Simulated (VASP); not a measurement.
# Rb2LiInF6 (I4/m) in VASP: further runs

The runs below take Rb2LiInF6 through single point, with PBEsol.

Everything below comes from runs of VASP 6.6.1. Logs are shortened: lines on timing, memory, paths and dates and some standing lists are left out, and cuts for length are marked.

## (1) The cell of the first run

It takes space group I4/m (No. 87, tetragonal). Conventional cell: a = 5.930 Å, b = 5.930 Å, c = 8.387 Å, α = 90.00°, β = 90.00°, γ = 90.00°. Rb (site symmetry -4) has 12 F at 2.76 to 3.18 Å and 4 Li at 3.63 Å and 4 In at 3.63 Å within 3.7 Å. Li (site symmetry 4/m) has 6 F at 2.11 to 2.13 Å within 2.8 Å. In (site symmetry 4/m) has 6 F at 2.09 to 2.11 Å within 2.8 Å. F (site symmetry m) has 1 In at 2.11 Å and 1 Li at 2.13 Å and 2 Rb at 2.76 Å within 2.8 Å. F (site symmetry 4) has 1 In at 2.09 Å and 1 Li at 2.11 Å within 2.8 Å.

## (2) Single point, PBEsol (atoms displaced along a vibrational mode)

Input file INCAR:

```
PREC     = Accurate       # precision mode
ENCUT    = 520            # plane-wave cutoff, eV
EDIFF    = 1E-6           # SCF threshold, eV
ISMEAR   = 0              # smearing method
SIGMA    = 0.05           # smearing width, eV
LREAL    = False          # projectors in reciprocal space
LASPH    = True           # aspherical terms in the spheres
NELM     = 60             # most SCF steps
ALGO     = Normal         # electronic algorithm
ISIF     = 2              # what is computed and relaxed
LWAVE    = False          # write WAVECAR
LCHARG   = False          # write CHGCAR
GGA      = PS             # functional
NBANDS   = 49             # bands
```

Input file KPOINTS:

```
Automatic mesh
0
Gamma
  6 6 6
```

Input file POSCAR:

```
Rb2LiInF6
1.0
    0.0000000000      4.1934749672      4.1934749672
    4.1934749672      0.0000000000      4.1934749672
    4.1934749672      4.1934749672      0.0000000000
Rb Li In F
2 1 1 6
Direct
    0.2500000000      0.2500000000      0.2500000000
    0.7500000000      0.7500000000      0.7500000000
    0.5000000000      0.5000000000      0.5000000000
    0.0000000000      0.0000000000      0.0000000000
    0.2847108956      0.2131711816      0.7152891044
    0.2131711816      0.7152891044      0.7868288184
    0.7152891044      0.7868288184      0.2847108956
    0.2489410386      0.7510589614      0.2489410386
    0.7510589614      0.2489410386      0.7510589614
    0.7868288184      0.2847108956      0.2131711816
```

Potentials or basis: VASP PAW PBE potentials, release 64 (Rb_sv, Li_sv, In_d, F).

Started as:

```
$ cat potpaw_PBE.64/Rb_sv/POTCAR potpaw_PBE.64/Li_sv/POTCAR potpaw_PBE.64/In_d/POTCAR potpaw_PBE.64/F/POTCAR > POTCAR
$ mpirun -np 1 vasp_std > vasp.out
```

OUTCAR:

```text
PREC = Accurate
   ENCUT = 520
   EDIFF = 1E-6
   ISMEAR = 0
   LREAL = False
   LASPH = True
   NELM = 60
   ISIF = 2
   GGA = PS

 ion  position               nearest neighbor table
   1  0.250  0.250  0.250-   5 2.76   6 2.76   7 2.76  10 2.76   8 2.97   9 2.97   8 2.97   9 2.97
                            10 3.18   5 3.18   6 3.18   7 3.18   3 3.63   4 3.63   3 3.63   4 3.63
   2  0.750  0.750  0.750-   5 2.76   6 2.76   7 2.76  10 2.76   9 2.97   8 2.97   9 2.97   8 2.97
                             7 3.18   5 3.18   6 3.18  10 3.18   4 3.63   4 3.63   3 3.63   4 3.63
   3  0.500  0.500  0.500-   8 2.11   9 2.11   7 2.13   5 2.13   6 2.13  10 2.13   1 3.63   1 3.63
                             1 3.63   2 3.63   1 3.63   2 3.63   2 3.63   2 3.63
   4  0.000  0.000  0.000-   8 2.09   9 2.09   7 2.11   5 2.11   6 2.11  10 2.11   2 3.63   2 3.63
                             1 3.63   2 3.63   2 3.63   1 3.63   1 3.63   1 3.63
   5  0.285  0.213  0.715-   4 2.11   3 2.13   1 2.76   2 2.76   1 3.18   2 3.18
   6  0.213  0.715  0.787-   4 2.11   3 2.13   1 2.76   2 2.76   2 3.18   1 3.18
   7  0.715  0.787  0.285-   4 2.11   3 2.13   1 2.76   2 2.76   1 3.18   2 3.18
   8  0.249  0.751  0.249-   4 2.09   3 2.11   1 2.97   2 2.97   2 2.97   1 2.97
   9  0.751  0.249  0.751-   4 2.09   3 2.11   2 2.97   2 2.97   1 2.97   1 2.97
  10  0.787  0.285  0.213-   4 2.11   3 2.13   1 2.76   2 2.76   2 3.18   1 3.18

  LATTYP: Found a face centered cubic cell.
 ALAT       =     8.3869499344

  Lattice vectors:

 A1 = (   0.0000000000,   4.1934749672,   4.1934749672)
 A2 = (   4.1934749672,   0.0000000000,   4.1934749672)
 A3 = (   4.1934749672,   4.1934749672,   0.0000000000)

Analysis of symmetry for initial positions (statically):
=====================================================================
 Subroutine PRICEL returns:
 Original cell was already a primitive cell.

 Routine SETGRP: Setting up the symmetry group for a
 face centered cubic supercell.

 Subroutine GETGRP returns: Found  8 space group operations
 (whereof  8 operations were pure point group operations)
 out of a pool of 48 trial point group operations.

The static configuration has the point symmetry C_4h.

Analysis of symmetry for dynamics (positions and initial velocities):
=====================================================================
 Subroutine PRICEL returns:
 Original cell was already a primitive cell.

 Routine SETGRP: Setting up the symmetry group for a
 face centered cubic supercell.

 Subroutine GETGRP returns: Found  8 space group operations
 (whereof  8 operations were pure point group operations)
 out of a pool of 48 trial point group operations.

The dynamic configuration has the point symmetry C_4h.

 Subroutine INISYM returns: Found  8 space group operations
 (whereof  8 operations are pure point group operations),
 and found     1 'primitive' translations

----------------------------------------------------------------------------------------

                                     Primitive cell

  volume of cell :     147.4865

  direct lattice vectors                    reciprocal lattice vectors
     0.000000000  4.193474967  4.193474967    -0.119232857  0.119232857  0.119232857
     4.193474967  0.000000000  4.193474967     0.119232857 -0.119232857  0.119232857
     4.193474967  4.193474967  0.000000000     0.119232857  0.119232857 -0.119232857

  length of vectors
     5.930469172  5.930469172  5.930469172     0.206517366  0.206517366  0.206517366

  position of ions in fractional coordinates (direct lattice)
     0.250000000  0.250000000  0.250000000
     0.750000000  0.750000000  0.750000000
     0.500000000  0.500000000  0.500000000
     0.000000000  0.000000000  0.000000000
     0.284710896  0.213171182  0.715289104
     0.213171182  0.715289104  0.786828818
     0.715289104  0.786828818  0.284710896
     0.248941039  0.751058961  0.248941039
     0.751058961  0.248941039  0.751058961
     0.786828818  0.284710896  0.213171182

  ion indices of the primitive-cell ions
   primitive index   ion index
                 1           1
                 2           2
                 3           3
                 4           4
                 5           5
                 6           6
                 7           7
                 8           8
                 9           9
                10          10

----------------------------------------------------------------------------------------

 KPOINTS: Automatic mesh

Automatic generation of k-mesh.
 Grid dimensions read from file:
 generate k-points for:    6    6    6

 Generating k-lattice:

  Cartesian coordinates                     Fractional coordinates (reciprocal lattice)
    -0.019872143  0.019872143  0.019872143     0.166666667  0.000000000  0.000000000
     0.019872143 -0.019872143  0.019872143     0.000000000  0.166666667  0.000000000
[... 44 lines left out ...]
   LREAL  =      F    real-space projection
   EDIFFG = 0.1E-04   stopping-criterion for IOM
   NSW    =      0    number of steps for IOM
   IBRION =     -1    ionic relax: 0-MD 1-quasi-New 2-CG
   NFREE  =      0    steps in history (QN), initial steepest desc. (CG)
   ISIF   =      2    stress and relaxation
   ISYM   =      2    0-nonsym 1-usesym 2-fastsym
   POTIM  = 0.5000    time-step for ionic-motion
   TEBEG  =    0.0;   TEEND  =   0.0 temperature during run
   PSTRESS=    0.0 pullay stress
   NELECT =      76.0000    total number of electrons
   NUPDOWN=      -1.0000    fix difference up-down
   EMIN   =  10.00;   EMAX   =-10.00  energy-range for DOS
   EFERMI =   0.00;   METHOD = LEGACY
   ISMEAR =     0;   SIGMA  =   0.05  broadening in eV -4-tet -1-fermi 0-gaus
   EFERMI_NEDOS =   21; number of points for ismear=-14 and -15
   IALGO  =     38    algorithm
   IMIX   =      4    mixing-type and parameters
     AMIX     =   0.40;   BMIX     =  1.00
     AMIX_MAG =   1.60;   BMIX_MAG =  1.00
  volume/ion in A,a.u.               =      14.75        99.53
  Fermi-wavevector in a.u.,A,eV,Ry     =   1.312488  2.480242 23.437729  1.722624
  Thomas-Fermi vector in A             =   2.442877
   LORBIT       =      0    0 simple, 1 ext, 2 COOP (PROOUT), +10 PAW based schemes
   GGA     = PS    functional components
   LHFCALC =     F    Hartree Fock is set to
   AEXX    =    0.0000 exact exchange contribution
   IVDW    =     0    specifies the selected vdW correction
   LEPSILON=     F    determine dielectric tensor
   LRPA    =     F    only Hartree local field effects (RPA)
 non-spin polarized calculation
 Gauss-broadening in eV      SIGMA  =   0.05
  energy-cutoff  :      520.00
  volume of cell :      147.49
 maximum number of plane-waves:      3996
 NGX is ok and might be reduce to    48
   NGX = 23   NGY = 23   NGZ = 23

 number of electron      76.0000004 magnetization

 Free energy of the ion-electron system (eV)
  ---------------------------------------------------
  ext. energy  EPLUGINS =         0.00000000
  ---------------------------------------------------
  free energy    TOTEN  =       -46.26275183 eV

  energy without entropy =      -46.26275183  energy(sigma->0) =      -46.26275183

 E-fermi :  -1.1746     XC(G=0):  -9.6752

 val. band max:       -1.4897965133   @ k =   0.5000   0.0000   0.5000
 cond. band min:       3.8317388703   @ k =   0.0000   0.0000   0.0000
 fundamental gap:      5.3215353836
 Fermi energy:        -1.1745524556

 k-point     1 :       0.0000    0.0000    0.0000
  band No.  band energies     occupation
      1     -42.0697      2.00000
      2     -23.5474      2.00000
      3     -23.4047      2.00000
      4     -21.1367      2.00000
      5     -20.9172      2.00000
      6     -20.8803      2.00000
[... 41 lines left out ...]
     48      11.0744      0.00000
     49      12.7404      0.00000

 k-point     2 :       0.1667    0.0000    0.0000
  band No.  band energies     occupation
      1     -42.0697      2.00000
      2     -23.5335      2.00000
      3     -23.4100      2.00000
      4     -21.1382      2.00000
      5     -20.9308      2.00000
      6     -20.8887      2.00000
[... 1136 lines left out ...]
 k-point    24 :       0.3333    0.0000   -0.3333
  band No.  band energies     occupation
      1     -42.0698      2.00000
      2     -23.4616      2.00000
      3     -23.4457      2.00000
      4     -21.1241      2.00000
      5     -21.0250      2.00000
      6     -20.9068      2.00000
[... 41 lines left out ...]
     48      11.1986      0.00000
     49      11.2765      0.00000

 [... further k-points ...]
[... 5 lines left out ...]
  --------------------------------------------------------------------------------------
  -------------------------------------------------------------------------------------
  Total       -0.4783835      1.0393128     -0.4783835      0.0000000      0.0000000     -0.0000000
  in kB       -5.1967830     11.2902798     -5.1967830      0.0000000      0.0000000     -0.0000002
  external PRESSURE =       0.2989046 kB  Pullay stress =       0.0000000 kB

 VOLUME and BASIS-vectors are now :
 -----------------------------------------------------------------------------
  energy-cutoff  :      520.00
  volume of cell :      147.49
      direct lattice vectors                 reciprocal lattice vectors
     0.000000000  4.193474967  4.193474967    -0.119232857  0.119232857  0.119232857
     4.193474967  0.000000000  4.193474967     0.119232857 -0.119232857  0.119232857
     4.193474967  4.193474967  0.000000000     0.119232857  0.119232857 -0.119232857

 POSITION                                       TOTAL-FORCE (eV/Angst)
 -----------------------------------------------------------------------------------
      2.09674      2.09674      2.09674         0.000000      0.000000      0.000000
      6.29021      6.29021      6.29021         0.000000      0.000000      0.000000
      4.19347      4.19347      4.19347         0.000000      0.000000      0.000000
      0.00000      0.00000      0.00000         0.000000      0.000000      0.000000
      3.89347      4.19347      2.08786         0.245920      0.000000     -0.136809
      6.29909      4.19347      3.89347         0.136809      0.000000      0.245920
      4.49347      4.19347      6.29909        -0.245920      0.000000      0.136809
      4.19347      2.08786      4.19347         0.000000      0.013232      0.000000
      4.19347      6.29909      4.19347         0.000000     -0.013232      0.000000
      2.08786      4.19347      4.49347        -0.136809      0.000000     -0.245920
 -----------------------------------------------------------------------------------
    total drift:                                0.000000      0.000000      0.000000

  FREE ENERGIE OF THE ION-ELECTRON SYSTEM (eV)
  ---------------------------------------------------
  free  energy   TOTEN  =       -46.2627518272 eV

  energy  without entropy=      -46.2627518272  energy(sigma->0) =      -46.26275183
```

Run time: 8.6 min. Hardware: 1 thread of Intel Xeon Platinum 8488C (Sapphire Rapids), shared host; peak memory 0.45 GiB.

What came out:

```yaml
Free_energy: -46.2628 eV
Largest_force: 0.281 eV/Å
Band_gap_on_the_k_mesh: 5.32 eV (least direct gap 5.40 eV)
```

Forces on the atoms (eV/Å):
```
Rb   0.000  0.000  0.000
Rb   0.000  0.000  0.000
Li   0.000  0.000  0.000
In   0.000  0.000  0.000
F    0.246  0.000 -0.137
F    0.137  0.000  0.246
F   -0.246  0.000  0.137
F    0.000  0.013  0.000
F    0.000 -0.013  0.000
F   -0.137  0.000 -0.246
```

Caveat: the cell differs from its parent crystal (atoms displaced along a vibrational mode); the cutoff is under 1.25 times the usual one of these potentials, so pressure, stress and relaxed cells hold a basis-set (Pulay) error; the PAW data sets were made with another functional, which shifts forces and pressure a little; spin-orbit coupling is left out, which moves the levels of the heavy elements. A k mesh can miss the band edges.

## (3) Single point, PBEsol (atoms displaced along a vibrational mode)

Input file INCAR:

```
SYSTEM = Rb2LiInF6
PREC     = Accurate       ! precision mode
ENCUT    = 520            ! plane-wave cutoff, eV
EDIFF    = 1E-6           ! SCF threshold, eV
ISMEAR   = 0              ! smearing method
SIGMA    = 0.05           ! smearing width, eV
LREAL    = .False.        ! projectors in reciprocal space
LASPH    = .True.         ! aspherical terms in the spheres
NELM     = 80             ! most SCF steps
ALGO     = Normal         ! electronic algorithm
ISIF     = 2              ! what is computed and relaxed
LWAVE    = .False.        ! write WAVECAR
LCHARG   = .False.        ! write CHGCAR
GGA      = PS             ! functional
NBANDS   = 49             ! bands
```

Input file KPOINTS:

```
regular mesh
0
Gamma
  6 6 6
  0 0 0
```

Input file POSCAR:

```
Rb2LiInF6
1.0
    0.0000000000      4.1934749672      4.1934749672
    4.1934749672      0.0000000000      4.1934749672
    4.1934749672      4.1934749672      0.0000000000
Rb Li In F
2 1 1 6
Direct
    0.2500000000      0.2500000000      0.2500000000
    0.7500000000      0.7500000000      0.7500000000
    0.5000000000      0.5000000000      0.5000000000
    0.0000000000      0.0000000000      0.0000000000
    0.2221136458      0.2757684314      0.7778863542
    0.2757684314      0.7778863542      0.7242315686
    0.7778863542      0.7242315686      0.2221136458
    0.2489410386      0.7510589614      0.2489410386
    0.7510589614      0.2489410386      0.7510589614
    0.7242315686      0.2221136458      0.2757684314
```

Potentials or basis: VASP PAW PBE potentials, release 64 (Rb_sv, Li_sv, In_d, F).

Started as:

```
$ cat potpaw_PBE.64/Rb_sv/POTCAR potpaw_PBE.64/Li_sv/POTCAR potpaw_PBE.64/In_d/POTCAR potpaw_PBE.64/F/POTCAR > POTCAR
$ mpirun -np 1 vasp_std > vasp.out
```

Run time: 8.7 min. Hardware: 1 thread of Intel Xeon Platinum 8488C (Sapphire Rapids), shared host; peak memory 0.45 GiB.

It converged, with:

| Item | Value |
| --- | --- |
| Free energy | -46.3223 eV |
| Largest force | 0.164 eV/Å |
| Band gap on the k mesh | 5.39 eV (least direct gap 5.43 eV) |

Forces on the atoms (eV/Å):
```
Rb   0.000  0.000  0.000
Rb   0.000  0.000  0.000
Li   0.000  0.000  0.000
In   0.000  0.000  0.000
F   -0.156  0.000 -0.051
F    0.051  0.000 -0.156
F    0.156  0.000  0.051
F    0.000  0.037  0.000
F    0.000 -0.037  0.000
F   -0.051  0.000  0.156
```

Levels at points of the mesh, in eV from the valence-band top:
```csv
k point,band 35,band 36,band 37,band 38,band 39,band 40,band 41,band 42
"(0.00, 0.00, 0.00)",-0.15,-0.09,-0.04,-0.04,5.39,9.18,9.19,9.19
"(0.50, 0.00, 0.00)",-0.28,-0.25,-0.10,-0.06,6.39,9.16,10.31,10.35
"(0.50, 0.50, 0.00)",-0.47,-0.45,-0.16,-0.04,6.81,9.21,10.80,10.81
"(0.50, 0.00, 0.50)",-0.43,-0.43,-0.17,0.00,6.81,9.13,10.58,10.84
```

Caveat: the cell differs from its parent crystal (atoms displaced along a vibrational mode); the cutoff is under 1.25 times the usual one of these potentials, so pressure, stress and relaxed cells hold a basis-set (Pulay) error; the PAW data sets were made with another functional, which shifts forces and pressure a little; spin-orbit coupling is left out, which moves the levels of the heavy elements. A k mesh can miss the band edges.

## (4) Single point, PBEsol (atoms displaced along a vibrational mode)

Input file INCAR:

```
SYSTEM = Rb2LiInF6
PREC     = Accurate       ! precision mode
ENCUT    = 520            ! plane-wave cutoff, eV
EDIFF    = 1E-7           ! SCF threshold, eV
ISMEAR   = 0              ! smearing method
SIGMA    = 0.05           ! smearing width, eV
LREAL    = .FALSE.        ! projectors in reciprocal space
LASPH    = .TRUE.         ! aspherical terms in the spheres
NELM     = 100            ! most SCF steps
ALGO     = Normal         ! electronic algorithm
ISIF     = 2              ! what is computed and relaxed
LWAVE    = .FALSE.        ! write WAVECAR
LCHARG   = .TRUE.         ! write CHGCAR
GGA      = PS             ! functional
LELF     = .TRUE.         ! ELF
LVHAR    = .TRUE.       
NBANDS   = 49             ! bands
```

Input file KPOINTS:

```
regular mesh
0
G
  6 6 6
  0 0 0
```

Input file POSCAR:

```
Rb2LiInF6
1.0
    0.0000000000      4.1934749672      4.1934749672
    4.1934749672      0.0000000000      4.1934749672
    4.1934749672      4.1934749672      0.0000000000
Rb Li In F
2 1 1 6
Direct
    0.2500000000      0.2500000000      0.2500000000
    0.7500000000      0.7500000000      0.7500000000
    0.5000000000      0.5000000000      0.5000000000
    0.0000000000      0.0000000000      0.0000000000
    0.2668259671      0.2310561101      0.7331740329
    0.2310561101      0.7331740329      0.7689438899
    0.7331740329      0.7689438899      0.2668259671
    0.2489410386      0.7510589614      0.2489410386
    0.7510589614      0.2489410386      0.7510589614
    0.7689438899      0.2668259671      0.2310561101
```

Started as:

```
$ cat potpaw_PBE.64/Rb_sv/POTCAR potpaw_PBE.64/Li_sv/POTCAR potpaw_PBE.64/In_d/POTCAR potpaw_PBE.64/F/POTCAR > POTCAR
$ mpirun -np 1 vasp_std > vasp.out
```

Run time: 8.7 min. Hardware: 1 thread of Intel Xeon Platinum 8488C (Sapphire Rapids), shared host; peak memory 0.46 GiB.

Results (log left out):

| Property | Result |
| --- | --- |
| Free energy | -46.3587 eV |
| Largest force | 0.091 eV/Å |
| Band gap on the k mesh | 5.45 eV (least direct gap 5.46 eV) |

Forces in eV/Å, atoms in the order of the input:
```
Rb   0.000  0.000  0.000
Rb   0.000  0.000  0.000
Li   0.000  0.000  0.000
In   0.000  0.000  0.000
F    0.090  0.000  0.014
F   -0.014  0.000  0.090
F   -0.090  0.000 -0.014
F    0.000  0.054  0.000
F    0.000 -0.054  0.000
F    0.014  0.000 -0.090
```

Levels at points of the mesh, in eV from the valence-band top:
```tsv
k point	band 36	band 37	band 38	band 39	band 40	band 41
(0.00, 0.00, 0.00)	-0.03	-0.01	-0.01	5.45	9.20	9.20
(0.50, 0.00, 0.00)	-0.23	-0.07	-0.05	6.46	9.19	10.34
(0.50, 0.50, 0.00)	-0.46	-0.13	-0.02	6.88	9.22	10.72
(0.50, 0.00, 0.50)	-0.46	-0.14	0.00	6.88	9.19	10.62
```

Caveat: the cell differs from its parent crystal (atoms displaced along a vibrational mode); the cutoff is under 1.25 times the usual one of these potentials, so pressure, stress and relaxed cells hold a basis-set (Pulay) error; the PAW data sets were made with another functional, which shifts forces and pressure a little; spin-orbit coupling is left out, which moves the levels of the heavy elements.

## (5) Summary

| cell | gap on the mesh (eV) | largest force (eV/Å) |
| --- | --- | --- |
| as given, atomic positions A | 5.32 | 0.28 |
| as given, atomic positions B | 5.39 | 0.16 |
| as given, atomic positions C | 5.45 | 0.09 |

Alike in all rows: task single point; level PBEsol; potentials or basis VASP PAW PBE potentials, release 64 (Rb_sv, Li_sv, In_d, F); no spin polarisation; k mesh 6 × 6 × 6; cutoff (eV) 520; smearing gaussian 0.05 eV.

Caveats: the cutoff is under 1.25 times the usual one of these potentials, so pressure, stress and relaxed cells hold a basis-set (Pulay) error; the PAW data sets were made with another functional, which shifts forces and pressure a little; spin-orbit coupling is left out, which moves the levels of the heavy elements.

Absolute energies hang on the potentials; compare differences alone.
